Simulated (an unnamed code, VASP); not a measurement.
# HfN: VASP beside the unnamed code, part 2 of 2

Wanted: the spread between two codes on one cell, functional and k mesh. The cell is taken from a series of runs on this material, whose earlier steps may have relaxed, scaled, displaced or heated it; both programs get it as it stands.

VASP 6.6.1 and the unnamed code.

So far: The starting structure; VASP: zone-centre phonons, LDA.

**3. The unnamed code: zone-centre phonons, LDA**

Level of this step: the unnamed code beside VASP: Kohn-Sham DFT, plane waves, LDA (unnamed code).

The unnamed code runs on its PAW soft_1 files.

The same cell, functional (in two slightly different forms), mesh and smearing now go to the unnamed code, which takes its cutoff from its data sets.

input.yaml

```yaml
crystal:
  lattice:
    - [0.0, 2.2564099475, 2.2266502534]
    - [2.2564099475, 0.0, 2.2266502534]
    - [2.2564099475, 2.2564099475, 0.0]
  atoms:
    - { symbol: "N", position: [0.5, 0.5, 0.5] }
    - { symbol: Hf, position: [0.0, 0.0, 0.0] }
kpoints:
  mp_grid: { grid: [16, 16, 16] }
hamiltonian:
  xc: lda
  pseudopotentials: { kind: paw, paw: { folder: soft_1 }, xc_functional: pbe }
scf:
  occupations: { method: methfessel_paxton, width: 0.2 }
output:
  eigenvalues: true
phonons:
  method: dfpt
```

Command:

```console
> dft run input.yaml --threads 4 --pin off --max-ram 10240MiB --backend cpu --events-out ev --progress --plain --runs-dir out
```

Numbers of over 12 decimals in the logs are rounded to 6 here.

The program printed:

```text
zone centre: on kpoints.mp_grid the ground state, and the responses unless they are solved on pairs of k-points, stand on 621 of the mesh's 4096 k-points, reduced under 8 symmetry operations, with k and −k counted as one. Each operation leaves every solved displacement unchanged or reverses it
Engine: dft, x86_64-unknown-linux-gnu
Pseudopotentials: kind: paw
Pseudopotential: N, paw, valence charge 5, recommended cutoff 420 eV (normal), soft_1/N.paw
Pseudopotential: Hf, paw, valence charge 26, recommended cutoff 420 eV (normal), soft_1/Hf.paw
Functional definition: SPW92
  exchange = slater_x
  correlation = pw_c
Crystal: 2 atoms, lattice volume = 22.673 Å³
Basis set: ecut = 420 eV, 443 PW (Γ), exchange–correlation on 48×48×48 points (8 copies of the dense FFT grid, shifted against one another)
Bands: 20, of which v1, the nominal top of the filled ones, is band 16 counted from 1 (15 counted from 0)
Symmetry: 16 space group operations
k-points: 621 of 4096 (irreducible under 8 space group operations)
Non-local potential: N, projectors of the file, l = 0: 2, l = 1: 2, l = 2: 1
Non-local potential: Hf, projectors of the file, l = 0: 3, l = 1: 2, l = 2: 2, l = 3: 3
PAW form: soft (Blöchl's): semilocal exchange-correlation on the pseudo side does not see the compensation charge
PAW frozen core: N, regenerated for the run's functional, and the local potential with it (the file was generated under x = pbe(κ = 0.804, μ = 0.219515), c = pbe(β = 0.066725))
PAW frozen core: Hf, regenerated for the run's functional, and the local potential with it (the file was generated under x = pbe(κ = 0.804, μ = 0.219515), c = pbe(β = 0.066725))
PAW one-centre angular grid: N, 110 points (default); XC on 64 Gauss nodes
PAW one-centre angular grid: Hf, 590 points (default); XC on 64 Gauss nodes
Initial density: superposition of atomic densities (chi_scale 0.1, normalization cell, long waves kept (reshape's long-wave potential 0.00 eV rms))
Initial wavefunctions: pseudopotential atomic-orbital guess
Functional: x = slater, c = lda
SCF iter   1: F=—  HF=-15855.324578 eV  |F-HF|=—  |Δ(HF+E_count)|=         —  Δρ=4.59e-2  dr2=2.79e-1  ethr=3.10e-3  ⟨swp⟩=4.8  Hψ=52790  notcnv=0
preconditioner: auto → Kerker (q_TF=auto, 2.874 Å⁻¹)  [metal: Δε(μ)=0.014 eV  Ē_g=19.148 eV  σ=0.200 eV  W_gap=0.06  n_scr=14 (ndim 8)  ℏωp=42.0 eV  f_vac=0.000  D(μ)=0.56/eV (n_scr^D=0)]
SCF iter   2: F=—  HF=-15855.284219 eV  |F-HF|=—  |Δ(HF+E_count)|=   4.04e-2  S|Δr|=    0.00e0  Δρ=2.76e-2  dr2=7.69e-2  ethr=9.01e-4  ⟨swp⟩=1.2  Hψ=17525  notcnv=0
SCF iter   3: F=—  HF=-15855.269840 eV  |F-HF|=—  |Δ(HF+E_count)|=   1.44e-2  S|Δr|=    0.00e0  Δρ=6.78e-3  dr2=8.82e-3  ethr=2.48e-4  ⟨swp⟩=1.0  Hψ=12282  notcnv=0
SCF iter   4: F=—  HF=-15855.267859 eV  |F-HF|=—  |Δ(HF+E_count)|=   1.98e-3  S|Δr|=    0.00e0  Δρ=1.82e-3  dr2=5.66e-4  ethr=2.85e-5  ⟨swp⟩=3.0  Hψ=26118  notcnv=0
SCF iter   5: F=—  HF=-15855.267707 eV  |F-HF|=—  |Δ(HF+E_count)|=   1.52e-4  S|Δr|=    0.00e0  Δρ=9.13e-4  dr2=1.13e-4  ethr=1.83e-6  ⟨swp⟩=3.1  Hψ=27151  notcnv=0
SCF iter   6: F=—  HF=-15855.267649 eV  |F-HF|=—  |Δ(HF+E_count)|=   5.78e-5  S|Δr|=    0.00e0  Δρ=4.17e-4  dr2=2.43e-5  ethr=3.65e-7  ⟨swp⟩=2.1  Hψ=20434  notcnv=0
SCF iter   7: F=—  HF=-15855.267628 eV  |F-HF|=—  |Δ(HF+E_count)|=   2.09e-5  S|Δr|=    0.00e0  Δρ=1.09e-4  dr2=1.71e-6  ethr=7.84e-8  ⟨swp⟩=2.3  Hψ=21613  notcnv=0
SCF iter   8: F=—  HF=-15855.267626 eV  |F-HF|=—  |Δ(HF+E_count)|=   1.51e-6  S|Δr|=    0.00e0  Δρ=2.00e-5  dr2=8.21e-8  ethr=5.51e-9  ⟨swp⟩=2.6  Hψ=22575  notcnv=0
SCF iter   9: F=—  HF=-15855.267626 eV  |F-HF|=—  |Δ(HF+E_count)|=   1.70e-9  S|Δr|=    0.00e0  Δρ=2.46e-6  dr2=1.21e-9  ethr=2.65e-10  ⟨swp⟩=2.1  Hψ=21975  notcnv=0
SCF iter  10: F=—  HF=-15855.267626 eV  |F-HF|=—  |Δ(HF+E_count)|=  4.18e-11  S|Δr|=    0.00e0  Δρ=4.48e-7  dr2=4.81e-11  ethr=3.90e-12  ⟨swp⟩=2.3  Hψ=22908  notcnv=0
SCF iter  11: F=-15855.267626 eV  HF=-15855.267626 eV  |F-HF|=0.00e0  |Δ(HF+E_count)|=  5.46e-12  S|Δr|=    0.00e0  Δρ=6.47e-8  dr2=6.06e-13  ethr=1.00e-12  ⟨swp⟩=7.7  Hψ=68801  notcnv=0
SCF 1 converged in 11 iterations: F = -15855.267626 eV  dr2 = 6.06e-13
  greatest PAW one-centre occupation: 0.998 electrons in one spin orbital (limit 2), on the Hf atom at site 1 (counted from 0), in its partial waves of l = 3
DFPT response loops at Γ: preconditioner auto → Kerker (q_TF=auto, 2.874 Å⁻¹) (partly filled bands, converged f_vac=0.000); β = 1.00, the filter's whole step (`scf.mixing.beta` (0.50) is not read by the response loops under this deck's `scf.mixing.preconditioner`; to damp them name `kerker` or `kerker_dos`, under which they read `scf.mixing.beta`, and type it under 1.00, their step now; both keys bind the ground state too); Broyden in place of MSR1
SCF converged after 11 iterations
Stability not checked: this state was not tested for a lower state beside it, because cold or Methfessel-Paxton smearing, or corrected tetrahedra, fill the levels in a way that the test cannot read (fill_not_monotonic; see scf.lower_state_search)
Free energy (F): -15855.267626 eV
Harris-Foulkes:  -15855.267626 eV  (|F-HF|=0.00e0)
Internal energy: -15855.267451 eV  (E = F + TS)
E sigma→0 (E₀):  -15855.267583 eV
Entropy (-TS):   -0.000175 eV (-0.087 meV/atom)
Fermi energy:    22.167069 eV
Step filling:    the computed levels leave a gap of 0.0000 eV = 0.0 smearing widths at the electron count; against every level under it full and every level over it empty, smearing changes F+E_penalty+E_count by -0.170 meV and its σ→0 estimate by -0.126 meV
--- Per-component energies (eV) ---
  E_band       = 130.694581
  E_kinetic    = 540.332294
  E_local      = -5912.758304  (includes V_loc(G=0)·N_el)
  E_nonlocal   = 111.207606
  E_hartree    = 2907.607251
  E_xc         = -325.013934
  E_vxc        = -332.370259  (∫ρ·V_xc dr)
  E_paw        = -7574.904874  (= ΣΔE_a)
  E_vpaw       = -90.932186  (= ΣTr[D̂ρ^β])
  E_aug_tail   = 0.000991  (compensation charges beyond the density's cutoff)
  E_ewald      = -5604.275614
  E_core_change = 2.537132  (= ΣΔE_core)
  E_smearing   = -0.000175  (= −TS)
  E_closure    = -0.000000  (closes the sum)
  Σ components = -15855.267626   (vs F -15855.267626, Δ=0.00e0)
--- Band table (eV; the first three rows and the last of 621) ---
  k-point 0: bands = [... 12 lower, 19.2517, 19.2517, 19.3250, 21.6886, 21.6886, 21.8383, 23.9506, 23.9837]
  k-point 1: bands = [... 12 lower, 18.8522, 18.9930, 19.0507, 21.8327, 21.8357, 21.9666, 24.2590, 24.3013]
  k-point 2: bands = [... 12 lower, 17.9299, 18.4058, 18.4579, 22.0962, 22.2128, 22.2927, 25.0380, 25.1191]
  k-point 620: bands = [... 12 lower, 16.9102, 18.2222, 18.5381, 18.5381, 26.2704, 27.7509, 27.7509, 27.9581]
--- Phonons (Γ-DFPT): 4 representative perturbations + reference, on 621 of 4096 k-points (Σ response iterations 12) ---
  k mesh reduced under 8 symmetry operations, with k and −k counted as one. Each operation leaves every solved displacement unchanged or reverses it
  ASR residual: 2.120e-5 → 0.000e0 eV/Å²; symmetrization residual: 1.592e-6 eV/Å²
  ASR residual per site (eV/Å²): 2.12e-5 1.90e-5
  Γ frequencies (cm⁻¹): 0.00 0.00 0.00 485.32 485.32 524.34
  non-analytic LO–TO correction: not included (Born effective charges unavailable; polar crystals: no LO–TO splitting at Γ)
```

Elapsed: 85 s, on 4 threads of Intel Xeon at 2.50GHz (Skylake/Cascade Lake), shared host; peak memory 1.1 GiB.

In the SCF lines HF is the Harris–Foulkes energy and dr2 the Hartree energy of the density residual, in eV; the loop may stop once dr2 is under the threshold and the program's other checks hold. Hψ counts applications of the Hamiltonian.

**4. Comparison**

Known differences besides the potentials themselves: the two LDA forms differ slightly; the data sets hold 31 valence electrons in the unnamed code (on its PAW soft_1 files) and 15 in VASP; the cutoff is 420 eV in the unnamed code and 600 eV in VASP; VASP's log shows a relativistic correction to its local exchange, the unnamed code's none. Total energies have different zeros and are not compared.

The two programs side by side:

```tsv
quantity	unnamed code	VASP	difference
optical mode 1 to 2 (cm⁻¹)	485.3	488.4	-0.63 %
optical mode 3 (cm⁻¹)	524.3	527.2	-0.54 %
```

Modes are paired by rising frequency, not by their patterns, so a pair may set unlike modes beside each other; they are those without the splitting of longitudinal modes.

**5. What came out**

| Quantity | Value |
| --- | --- |
| r.m.s. difference of the optical zone-centre modes, each program's sorted by frequency (zone-centre phonons, LDA) | 3.0 cm⁻¹ |
| difference in optical mode 1 to 2 (zone-centre phonons, LDA) | -0.6 % |

What this shows: The r.m.s. difference of the optical zone-centre modes, each program's sorted by frequency is 3.0 cm⁻¹ (zone-centre phonons, LDA). The data sets hold unlike numbers of valence electrons (31 in the unnamed code and 15 in VASP), so part of the differences may come from the potentials. Among the rows given in per cent, the largest difference of the zone-centre phonons, LDA pair is in optical mode 1 to 2, -0.6 %. Such differences can come from data sets, numerical settings and the points named under the comparisons, not from the functional's error against experiment.

[Lines on the potential files, build, host, timing and source positions are cut from VASP's logs without a mark.]

[Logs are printed without paths, hosts, clocks, repeated set-up lines and the standing remarks that a program may print on its own settings, such as how far it seeks lower states.]

[Hosts, paths, dates, database ids (printed as entryN), source tags and the programs' standing remarks are cut or masked in the printed files.]

[VASP runs that did not converge can be left out without a line of their own.]
